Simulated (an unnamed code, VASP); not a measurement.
**Cross-check of Ga2O3 (partly crystallised Ga2O3) between VASP and the unnamed code**

Aim: how closely do two programs agree when they are given the same cell, functional and k mesh? Of the first pair: The structure shown is the start of the unnamed-code relaxation below; VASP solves that cell, so the two are compared at the walk's first step.

Main program and level: unnamed code; plane waves, with VASP 6.6.1 beside it; PBE.

### Step 1. The structure

The cell holds 95 atoms: 38 Ga and 57 O. Cell: a = 10.264 Å, b = 10.264 Å, c = 10.264 Å, α = 90.0°, β = 90.0°, γ = 90.0°. As first built, before any earlier steps moved the atoms or strained the cell (in the runner's words): 95 atoms (38 Fe, 57 O) placed at random at 4.7 g/cm^3, melted at 5000 K for 10 ps at fixed volume with the Morse and Coulomb pair potential with partial charges (Pedone, Malavasi, Menziani, Cormack and Segre, J. Phys. Chem. B 110, 11780 (2006)). Quenched from 5000 K to 300 K at 50 K/ps and fixed volume, held 5 ps, then minimised at fixed cell. Then Fe was replaced by Ga and the cell scaled by 1.003 (the potential has no terms for the new elements, so the cell is a start for a DFT relaxation).

### Step 2. The unnamed code: relaxation, PBE

The unnamed code runs on its PAW soft_1 files.

The two programs are compared at the cell with which this relaxation starts, whose forces are those of its first step.

The input, input.yaml:

```yaml
crystal:
  lattice:
    - [10.2635, 0.0, 0.0]
    - [0.0, 10.2635, 0.0]
    - [0.0, 0.0, 10.2635]
  atoms:
    - { symbol: Ga, position: [0.28034, 0.39565, 0.84853] }
    - { symbol: Ga, position: [0.53768, 0.79851, 0.14318] }
    - { symbol: Ga, position: [0.91777, 0.98331, 0.80888] }
    - { symbol: Ga, position: [0.96598, 0.26929, 0.76343] }
    - { symbol: Ga, position: [0.83125, 0.9205, 0.1306] }
    - { symbol: Ga, position: [0.07416, 0.48434, 0.01661] }
    - { symbol: Ga, position: [0.50064, 0.36792, 0.38835] }
    - { symbol: Ga, position: [0.87442, 0.35031, 0.35787] }
    - { symbol: Ga, position: [0.14674, 0.55275, 0.38263] }
    - { symbol: Ga, position: [0.69227, 0.46038, 0.61247] }
    - { symbol: Ga, position: [0.05824, 0.734, 0.10068] }
    - { symbol: Ga, position: [0.19362, 0.07124, 0.73459] }
    - { symbol: Ga, position: [0.19601, 0.30612, 0.50345] }
    - { symbol: Ga, position: [0.28167, 0.82446, 0.31226] }
    - { symbol: Ga, position: [0.35173, 0.59753, 0.61211] }
    - { symbol: Ga, position: [0.48056, 0.18516, 0.67072] }
    - { symbol: Ga, position: [0.38303, 0.10117, 0.41289] }
    - { symbol: Ga, position: [0.73336, 0.4869, 0.14448] }
    - { symbol: Ga, position: [0.1367, 0.00583, 0.03263] }
    - { symbol: Ga, position: [0.35775, 0.55202, 0.16115] }
    - { symbol: Ga, position: [0.66696, 0.31904, 0.89717] }
    - { symbol: Ga, position: [0.22974, 0.28407, 0.18986] }
    - { symbol: Ga, position: [0.76254, 0.16211, 0.54395] }
    - { symbol: Ga, position: [0.01957, 0.52697, 0.65479] }
    - { symbol: Ga, position: [0.91288, 0.20468, 0.05709] }
    - { symbol: Ga, position: [0.85538, 0.69754, 0.36887] }
    - { symbol: Ga, position: [0.7598, 0.74745, 0.63494] }
    - { symbol: Ga, position: [0.84554, 0.70402, 0.89631] }
    - { symbol: Ga, position: [0.54688, 0.61402, 0.88023] }
    - { symbol: Ga, position: [0.12361, 0.80678, 0.57033] }
[... 59 atom lines left out ...]
    - { symbol: O, position: [0.93144, 0.79665, 0.22875] }
    - { symbol: O, position: [0.59325, 0.07798, 0.52321] }
    - { symbol: O, position: [0.68738, 0.60351, 0.75465] }
    - { symbol: O, position: [0.28479, 0.41891, 0.04142] }
    - { symbol: O, position: [0.69393, 0.3306, 0.45876] }
    - { symbol: O, position: [0.26573, 0.13863, 0.07912] }
kpoints:
  mp_grid: { grid: [1, 1, 1] }
hamiltonian:
  xc: pbe
  pseudopotentials: { kind: paw, paw: { folder: soft_1 } }
scf:
  occupations: { method: fixed }
output:
  forces: true
relax:
  f_tol: 0.05
  max_steps: 150
  cell: {}
```

Started as:

```bash
$ dft run input.yaml --threads 4 --pin off --max-ram 8192MiB --backend cpu --events-out ev --progress --plain --runs-dir out
```

Numbers of over 12 decimals in the logs are rounded to 6 here.

The program printed:

```text
Engine: dft, aarch64-unknown-linux-gnu
Pseudopotentials: kind: paw
Pseudopotential: Ga, paw, valence charge 13, recommended cutoff 420 eV (normal), soft_1/Ga.paw
Pseudopotential: O, paw, valence charge 6, recommended cutoff 420 eV (normal), soft_1/O.paw
Functional definition: PBE
  parameter kappa = 0.804
  parameter beta = 0.066725
  exchange = pbe_x(kappa = kappa, mu = beta*pi^2/3)
  correlation = pbe_c(beta = beta)
Crystal: 95 atoms, lattice volume = 1081.151 Å³
Basis set: ecut = 420 eV, 21247 PW (Γ), exchange–correlation on 144×144×144 points (8 copies of the dense FFT grid, shifted against one another)
Bands: 513, of which v1, the nominal top of the filled ones, is band 418 counted from 1 (417 counted from 0)
Symmetry: 1 space group operations
Space group: P1 (ITA 1), of the structure as read, at distance tolerance 1.0e-4 Å
k-points: 1
Non-local potential: Ga, projectors of the file, l = 0: 2, l = 1: 2, l = 2: 3, l = 3: 1
Non-local potential: O, projectors of the file, l = 0: 2, l = 1: 2, l = 2: 1
PAW form: soft (Blöchl's): semilocal exchange-correlation on the pseudo side does not see the compensation charge
PAW one-centre angular grid: Ga, 590 points (default); XC on 64 Gauss nodes
PAW one-centre angular grid: O, 110 points (default); XC on 64 Gauss nodes
Initial density: superposition of atomic densities (chi_scale 0.1, normalization cell, long waves kept (reshape's long-wave potential 0.08 eV rms))
Initial wavefunctions: pseudopotential atomic-orbital guess
Functional: x = pbe(κ = 0.804, μ = 0.219515), c = pbe(β = 0.066725)
SCF iter   1: F=—  HF=-176137.236897 eV  |F-HF|=—  |Δ(HF+E_count)|=         —  Δρ=1.13e-1  dr2=6.27e1  ethr=3.10e-3  ⟨swp⟩=4.0  Hψ=1268  notcnv=0  defer=88
preconditioner: auto → Resta (q_TF=auto, 2.614 Å⁻¹)  ε∞=4.3  [insulator: Δε(μ)=1.612 eV  Ē_g=17.859 eV  n_scr=340 (ndim 8)  ℏωp=32.7 eV  f_vac=0.009  ε∞_Penn≈4.3]
SCF iter   2: F=—  HF=-176121.087239 eV  |F-HF|=—  |Δ(HF+E_count)|=    1.61e1  Δρ=5.15e-2  dr2=1.32e1  ethr=3.10e-3  ⟨swp⟩=2.0  Hψ=926  notcnv=0  defer=88
SCF iter   3: F=—  HF=-176116.288303 eV  |F-HF|=—  |Δ(HF+E_count)|=    4.80e0  Δρ=1.58e-2  dr2=2.08e0  ethr=1.58e-3  ⟨swp⟩=3.0  Hψ=819  notcnv=0  defer=89
SCF iter   4: F=—  HF=-176115.664162 eV  |F-HF|=—  |Δ(HF+E_count)|=   6.24e-1  Δρ=4.78e-3  dr2=2.14e-1  ethr=2.49e-4  ⟨swp⟩=3.0  Hψ=812  notcnv=0  defer=93
SCF iter   5: F=—  HF=-176115.790252 eV  |F-HF|=—  |Δ(HF+E_count)|=   1.26e-1  Δρ=3.28e-3  dr2=8.60e-2  ethr=2.55e-5  ⟨swp⟩=2.0  Hψ=976  notcnv=0  defer=88
SCF iter   6: F=—  HF=-176115.822705 eV  |F-HF|=—  |Δ(HF+E_count)|=   3.25e-2  Δρ=1.17e-3  dr2=1.22e-2  ethr=1.03e-5  ⟨swp⟩=3.0  Hψ=824  notcnv=0  defer=93
SCF iter   7: F=—  HF=-176115.821695 eV  |F-HF|=—  |Δ(HF+E_count)|=   1.01e-3  Δρ=3.69e-4  dr2=1.54e-3  ethr=1.45e-6  ⟨swp⟩=2.0  Hψ=845  notcnv=0  defer=93
SCF iter   8: F=—  HF=-176115.823020 eV  |F-HF|=—  |Δ(HF+E_count)|=   1.33e-3  Δρ=1.14e-4  dr2=1.57e-4  ethr=1.84e-7  ⟨swp⟩=2.0  Hψ=836  notcnv=0  defer=92
SCF iter   9: F=—  HF=-176115.823191 eV  |F-HF|=—  |Δ(HF+E_count)|=   1.71e-4  Δρ=1.23e-4  dr2=1.41e-4  ethr=1.87e-8  ⟨swp⟩=2.0  Hψ=844  notcnv=0  defer=87
SCF iter  10: F=—  HF=-176115.823166 eV  |F-HF|=—  |Δ(HF+E_count)|=   2.44e-5  Δρ=1.77e-5  dr2=4.14e-6  ethr=1.69e-8  ⟨swp⟩=2.0  Hψ=826  notcnv=0  defer=87
SCF iter  11: F=—  HF=-176115.824522 eV  |F-HF|=—  |Δ(HF+E_count)|=   1.36e-3  Δρ=1.61e-5  dr2=2.43e-6  ethr=4.95e-10  ⟨swp⟩=2.0  Hψ=931  notcnv=0  defer=87
SCF iter  12: F=—  HF=-176115.824522 eV  |F-HF|=—  |Δ(HF+E_count)|=   1.88e-7  Δρ=7.15e-6  dr2=4.91e-7  ethr=2.91e-10  ⟨swp⟩=2.0  Hψ=843  notcnv=0  defer=87
SCF iter  13: F=-176115.824522 eV  HF=-176115.824522 eV  |F-HF|=3.09e-8  |Δ(HF+E_count)|=   5.09e-8  Δρ=1.76e-6  dr2=3.51e-8  ethr=1.20e-11  ⟨swp⟩=4.0  Hψ=1713  notcnv=0
SCF 1 converged in 13 iterations: F = -176115.824522 eV  dr2 = 3.51e-8
  greatest PAW one-centre occupation: 0.998 electrons in one spin orbital (limit 2), on the Ga atom at site 26 (counted from 0), in its partial waves of l = 2
relax step   1: F+E_penalty+E_count = -176115.82452213 eV  Δ(F+E_penalty+E_count) = +0.000e0 eV  max|allowed force component| = 9.330e-1 eV/Å  Δτ_max = 0.0000 Å  P = -10.548 GPa  Ω = 1081.151 Å³  (13 SCF iters, dr2 threshold 1.00e-7 eV, accepted)
Crystal: 95 atoms, lattice volume = 1035.546 Å³
Basis set: ecut = 420 eV, 20211 PW (Γ), exchange–correlation on 144×144×144 points (8 copies of the dense FFT grid, shifted against one another)
Initial density: handed on by an earlier stage of this run
Initial wavefunctions: those handed on with the density
iter 1 solved again at ethr=1.55e-4 eV; its pass at ethr=3.10e-3 eV (dr2=1.29e0 eV) is discarded
SCF iter   1: F=—  HF=-176119.488512 eV  |F-HF|=—  |Δ(HF+E_count)|=         —  Δρ=1.82e-2  dr2=1.29e0  ethr=1.55e-4  ⟨swp⟩=1.0  Hψ=2209  notcnv=0  defer=89
[...]
atom  90  O      0.00290002     0.00221897    -0.00031182
  atom  91  O     -0.00147931    -0.00159799     0.00025602
  atom  92  O     -0.00068323    -0.00023418     0.00151341
  atom  93  O      0.00119532     0.00097333    -0.00275400
  atom  94  O     -0.00210366    -0.00176037     0.00116938
  atom  95  O      0.00012206    -0.00410918    -0.00532914
  max |Σ_I F_I| component: 2.18e-6 eV/Å
--- Stress (GPa, compression-positive) ---
       -0.011704       0.009035      -0.008895
        0.009035       0.023258       0.023255
       -0.008895       0.023255       0.005061
  P = ⅓ Tr σ = 0.0055 GPa (0.055 kbar)
--- Relaxed structure (28 steps of the walk, 26 accepted, 2 SCFs on fresh bases) ---
  F+E_penalty+E_count = -176121.73132824 eV   max|allowed force component| = 1.642e-2 eV/Å   (the final SCF, on the basis selected at the relaxed cell)
  cell:  # Å, volume = 1049.2090 Å³
    - [9.884430, 0.275331, -0.227971]
    - [0.275331, 10.535627, 0.351871]
    - [-0.227971, 0.351871, 10.099901]
  atoms:
    - { symbol: Ga, position: [0.308482, 0.399846, 0.877191] }
    - { symbol: Ga, position: [0.529636, 0.784979, 0.126074] }
    - { symbol: Ga, position: [0.900433, 0.987212, 0.815110] }
    - { symbol: Ga, position: [0.958298, 0.247551, 0.762893] }
    - { symbol: Ga, position: [0.837771, 0.952715, 0.128556] }
    - { symbol: Ga, position: [0.095681, 0.495068, 0.029412] }
    - { symbol: Ga, position: [0.470563, 0.376283, 0.402983] }
    - { symbol: Ga, position: [0.848117, 0.370661, 0.351078] }
    - { symbol: Ga, position: [0.140552, 0.552258, 0.384037] }
    - { symbol: Ga, position: [0.697339, 0.456500, 0.621897] }
    - { symbol: Ga, position: [0.073795, 0.757747, 0.113713] }
    - { symbol: Ga, position: [0.175148, 0.040023, 0.717148] }
    - { symbol: Ga, position: [0.172277, 0.302345, 0.494269] }
    - { symbol: Ga, position: [0.279614, 0.836533, 0.335342] }
    - { symbol: Ga, position: [0.335231, 0.587577, 0.614459] }
    - { symbol: Ga, position: [0.486608, 0.209646, 0.707428] }
    - { symbol: Ga, position: [0.400940, 0.100357, 0.440460] }
    - { symbol: Ga, position: [0.762698, 0.566333, 0.080938] }
    - { symbol: Ga, position: [0.154223, 0.016476, 0.025249] }
    - { symbol: Ga, position: [0.362506, 0.565638, 0.163130] }
    - { symbol: Ga, position: [0.672435, 0.318652, 0.919601] }
    - { symbol: Ga, position: [0.260956, 0.274534, 0.196706] }
    - { symbol: Ga, position: [0.765207, 0.152875, 0.526339] }
    - { symbol: Ga, position: [0.035863, 0.507073, 0.688329] }
[...]
- { symbol: Ga, position: [0.632914, 0.910874, 0.889414] }
    - { symbol: Ga, position: [0.423864, 0.859485, 0.646846] }
    - { symbol: Ga, position: [0.048528, 0.069326, 0.350322] }
    - { symbol: Ga, position: [0.631066, 0.917349, 0.396191] }
    - { symbol: Ga, position: [0.430962, 0.099784, 0.964374] }
    - { symbol: Ga, position: [0.291307, 0.766651, 0.878714] }
    - { symbol: Ga, position: [0.549141, 0.637875, 0.395057] }
    - { symbol: Ga, position: [0.628060, 0.182691, 0.201194] }
    - { symbol: O, position: [0.00643302, 0.666946, 0.440858] }
    - { symbol: O, position: [0.652341, 0.768069, 0.292530] }
    - { symbol: O, position: [0.555344, 0.791686, 0.538932] }
    - { symbol: O, position: [0.859656, 0.286042, 0.926507] }
    - { symbol: O, position: [0.520447, 0.500788, 0.270348] }
    - { symbol: O, position: [0.635665, 0.475391, 0.989219] }
    - { symbol: O, position: [0.817715, 0.841014, 0.492049] }
    - { symbol: O, position: [0.830378, 0.131350, 0.700560] }
    - { symbol: O, position: [0.529878, 0.056579, 0.801899] }
    - { symbol: O, position: [0.421768, 0.950948, 0.354341] }
    - { symbol: O, position: [0.115714, 0.910855, 0.416212] }
    - { symbol: O, position: [0.273201, 0.674378, 0.443150] }
    - { symbol: O, position: [0.327876, 0.012439, 0.604701] }
    - { symbol: O, position: [0.989721, 0.869320, 0.965524] }
    - { symbol: O, position: [0.991346, 0.071395, 0.157813] }
    - { symbol: O, position: [0.468427, 0.226895, 0.289550] }
    - { symbol: O, position: [0.780388, 0.289248, 0.195960] }
    - { symbol: O, position: [0.155136, 0.596589, 0.190841] }
    - { symbol: O, position: [0.276489, 0.402825, 0.347025] }
    - { symbol: O, position: [0.710163, 0.020082, 0.247624] }
    - { symbol: O, position: [0.772503, 0.012502, 0.960156] }
    - { symbol: O, position: [0.731406, 0.599364, 0.490432] }
    - { symbol: O, position: [0.412401, 0.671140, 0.00996815] }
    - { symbol: O, position: [0.491733, 0.510960, 0.531477] }
[...]
- { symbol: O, position: [0.403171, 0.252965, 0.540198] }
    - { symbol: O, position: [0.117694, 0.430223, 0.853980] }
    - { symbol: O, position: [0.911122, 0.796480, 0.203074] }
    - { symbol: O, position: [0.610271, 0.063461, 0.497519] }
    - { symbol: O, position: [0.683637, 0.593850, 0.741633] }
    - { symbol: O, position: [0.305548, 0.421421, 0.065428] }
    - { symbol: O, position: [0.703346, 0.331558, 0.471634] }
    - { symbol: O, position: [0.282245, 0.134888, 0.079902] }
```

Wall time 8 min (4 threads of Arm Neoverse V2, shared host); peak memory 1.7 GiB.

In the SCF lines HF is the Harris–Foulkes energy and dr2 the Hartree energy of the density residual, in eV; the loop may stop once dr2 is under the threshold and the program's other checks hold. Hψ counts applications of the Hamiltonian.

### Step 3. VASP: single point, PBE, start cell, pair 1

The same cell, functional and mesh now go to VASP, with its own data sets.

Lines of VASP's logs that name or quote its potential files are left out.

The input, INCAR:

```
SYSTEM = Ga2O3
PREC = Accurate
ENCUT = 520
EDIFF = 1E-06
NELM = 120
ISMEAR = 0
SIGMA = 0.01
LREAL = Auto
ALGO = Normal
GGA = PE
NBANDS = 488
LORBIT = 11
LWAVE = .FALSE.
LCHARG = .FALSE.
ISIF = 2
LASPH = .TRUE.
GGA_COMPAT = .FALSE.
EFERMI = MIDGAP
NCORE = 2
```

The input, POSCAR:

```
Ga2O3
1.0
   10.2635000000      0.0000000000      0.0000000000
    0.0000000000     10.2635000000      0.0000000000
    0.0000000000      0.0000000000     10.2635000000
Ga O
38 57
Direct
    0.2803429629      0.3956545038      0.8485312028
    0.5376820773      0.7985092805      0.1431772787
    0.9177668437      0.9833097871      0.8088761144
    0.9659765187      0.2692941005      0.7634335266
    0.8312466508      0.9205047011      0.1305987236
    0.0741559897      0.4843377016      0.0166122668
    0.5006381839      0.3679154285      0.3883470551
    0.8744190578      0.3503093487      0.3578701223
    0.1467433137      0.5527549082      0.3826277586
    0.6922687192      0.4603790130      0.6124713792
    0.0582354947      0.7339991231      0.1006771569
    0.1936181614      0.0712427534      0.7345934623
    0.1960052614      0.3061236420      0.5034539874
    0.2816680470      0.8244555951      0.3122618990
    0.3517318653      0.5975252107      0.6121108784
    0.4805573148      0.1851610075      0.6707166171
    0.3830272324      0.1011740634      0.4128903396
    0.7333560676      0.4869001803      0.1444828762
    0.1366980075      0.0058264725      0.0326301944
    0.3577532031      0.5520241633      0.1611536026
    0.6669557169      0.3190432114      0.8971695815
    0.2297364447      0.2840746334      0.1898572612
    0.7625371462      0.1621084425      0.5439469966
    0.0195742193      0.5269742291      0.6547863789
    0.9128757247      0.2046767672      0.0570857894
    0.8553807181      0.6975398256      0.3688702684
    0.7597992887      0.7474545720      0.6349393482
    0.8455400205      0.7040190968      0.8963121742
    0.5468797194      0.6140205583      0.8802260437
    0.1236128027      0.8067813124      0.5703317582
[... 59 atom lines left out ...]
    0.9314366444      0.7966483169      0.2287523749
    0.5932479174      0.0779753495      0.5232133288
    0.6873776002      0.6035075754      0.7546548448
    0.2847858918      0.4189116773      0.0414186194
    0.6939348176      0.3305987236      0.4587616310
    0.2657280655      0.1386271740      0.0791153115
```

The input, KPOINTS:

```
Automatic mesh
0
Gamma
1 1 1
0 0 0
```

PAW data sets: Ga_d and O (PBE family, release 64).

Started as:

```bash
$ mpirun -np 8 vasp_gam
```

The program printed:

```text
[banner, memory and clock lines left out]
running    8 mpi-ranks, on    1 nodes
[...]
LDA part: xc-table for (Slater+PW92), standard interpolation
 POSCAR, INCAR and KPOINTS ok, starting setup
[...]
entering main loop
       N       E                     dE             d eps       ncg     rms          rms(c)
DAV:   1     0.241057347382E+05    0.24106E+05   -0.29269E+05   984   0.358E+03
DAV:   2     0.580383145135E+04   -0.18302E+05   -0.17390E+05   976   0.105E+03
DAV:   3     0.298468593844E+03   -0.55054E+04   -0.51582E+04  1232   0.389E+02
DAV:   4    -0.553774425696E+03   -0.85224E+03   -0.82635E+03  1152   0.156E+02
[...]
DAV:  20    -0.551660052466E+03    0.68787E-06   -0.11384E-05   984   0.376E-02    0.230E-03
DAV:  21    -0.551660054145E+03   -0.16781E-05   -0.21528E-05  1016   0.171E-02    0.264E-03
DAV:  22    -0.551660054248E+03   -0.10338E-06   -0.23639E-06   696   0.722E-03
   1 F= -.55166005E+03 E0= -.55166005E+03  d E =0.000000E+00
```

Parts of OUTCAR (step 3):

```text
  Total      -79.3042170    -52.1935302    -69.0093004      5.7894469      1.4554106    -10.5176385
  in kB     -117.5223329    -77.3465228   -102.2661125      8.5794846      2.1567990    -15.5862760
  external PRESSURE =     -99.0449894 kB  Pullay stress =       0.0000000 kB

 POSITION                                       TOTAL-FORCE (eV/Angst)
 -----------------------------------------------------------------------------------
      2.87730      4.06080      8.70890         0.137911      0.005329      0.345777
      5.51850      8.19550      1.46950         0.252757     -0.131971     -0.659538
      9.41950     10.09220      8.30190         0.344785      0.088966      0.091803
      9.91430      2.76390      7.83550        -0.491543      0.006625     -0.393007
      8.53150      9.44760      1.34040        -0.053869      0.282960     -0.904575
      0.76110      4.97100      0.17050         0.181370     -0.107479     -0.253590
      5.13830      3.77610      3.98580        -0.009113     -0.192891     -0.930972
      8.97460      3.59540      3.67300        -0.073845     -0.104121     -0.164575
[...]
6.49190      9.47920      4.16010         0.176785     -0.352197      0.646444
      4.15990      1.00850      9.80920        -0.100592     -0.049287     -0.011857
      3.11330      7.83370      9.16810        -0.379440     -0.126359     -0.084993
      5.74800      6.62140      4.06520         0.328349      0.139961      0.065410
      6.33730      1.56920      1.67850         0.293751      0.100656      0.080196
[...]
-----------------------------------------------------------------------------------
    total drift:                               -0.006259     -0.025075      0.022222

  FREE ENERGIE OF THE ION-ELECTRON SYSTEM (eV)
  ---------------------------------------------------
  free  energy   TOTEN  =      -551.6600542480 eV

  energy  without entropy=     -551.6600542480  energy(sigma->0) =     -551.66005425

[... 3 further parts left out ...]
[key lines of the parts left out:]
E-fermi :   3.9470
```

The run ends at a pressure of -9.90 GPa, with forces up to 0.97 eV/Å.

### Step 4. Comparison

Known differences besides the potentials themselves: fixed occupations in the unnamed code, narrow Gaussian smearing in VASP; the cutoff is 420 eV in the unnamed code and 520 eV in VASP (PREC = Accurate, projectors in real space). Total energies have different zeros and are not compared.

Forces on 10 of the 95 atoms, those with the largest forces and the largest differences (eV/Å; atoms numbered as in POSCAR):

| atom | unnamed code x, y, z | VASP x, y, z |
| --- | --- | --- |
| Ga5 | -0.054, 0.298, -0.923 | -0.054, 0.283, -0.905 |
| Ga7 | -0.016, -0.189, -0.933 | -0.009, -0.193, -0.931 |
| Ga13 | -0.840, -0.131, 0.477 | -0.836, -0.131, 0.474 |
| Ga15 | -0.778, 0.153, 0.335 | -0.754, 0.164, 0.340 |
| Ga18 | -0.396, -0.726, 0.370 | -0.373, -0.701, 0.339 |
| O40 | -0.778, 0.165, 0.148 | -0.733, 0.164, 0.120 |
| O45 | -0.051, -0.727, -0.377 | -0.010, -0.692, -0.391 |
| O70 | 0.167, -0.205, 0.306 | 0.128, -0.228, 0.339 |
| O91 | 0.833, 0.341, 0.026 | 0.785, 0.341, 0.034 |
| O94 | 0.709, 0.070, 0.689 | 0.686, 0.065, 0.670 |

The forces differ by 14 meV/Å r.m.s., which is 4.7 % of the r.m.s. force of 0.305 eV/Å (both taken over all components).

### Step 5. The unnamed code: relaxation, PBE

This run makes the geometry at which the two programs are then compared. The cell compared in this pair holds 1049.21 Å³, against 1081.15 Å³ for the pair before.

The structure compared here is the end of the unnamed-code relaxation.

This is the run of step 2 again, met here at its other cell.

[end of part 1 of 2]

[Lines on the potential files, build, host, timing and source positions are cut from VASP's logs without a mark.]

[Logs are printed without paths, hosts, clocks, repeated set-up lines and the standing remarks that a program may print on its own settings, such as how far it seeks lower states.]

[Hosts, paths, dates, database ids (printed as entryN), source tags and the programs' standing remarks are cut or masked in the printed files.]

[VASP runs that did not converge can be left out without a line of their own.]
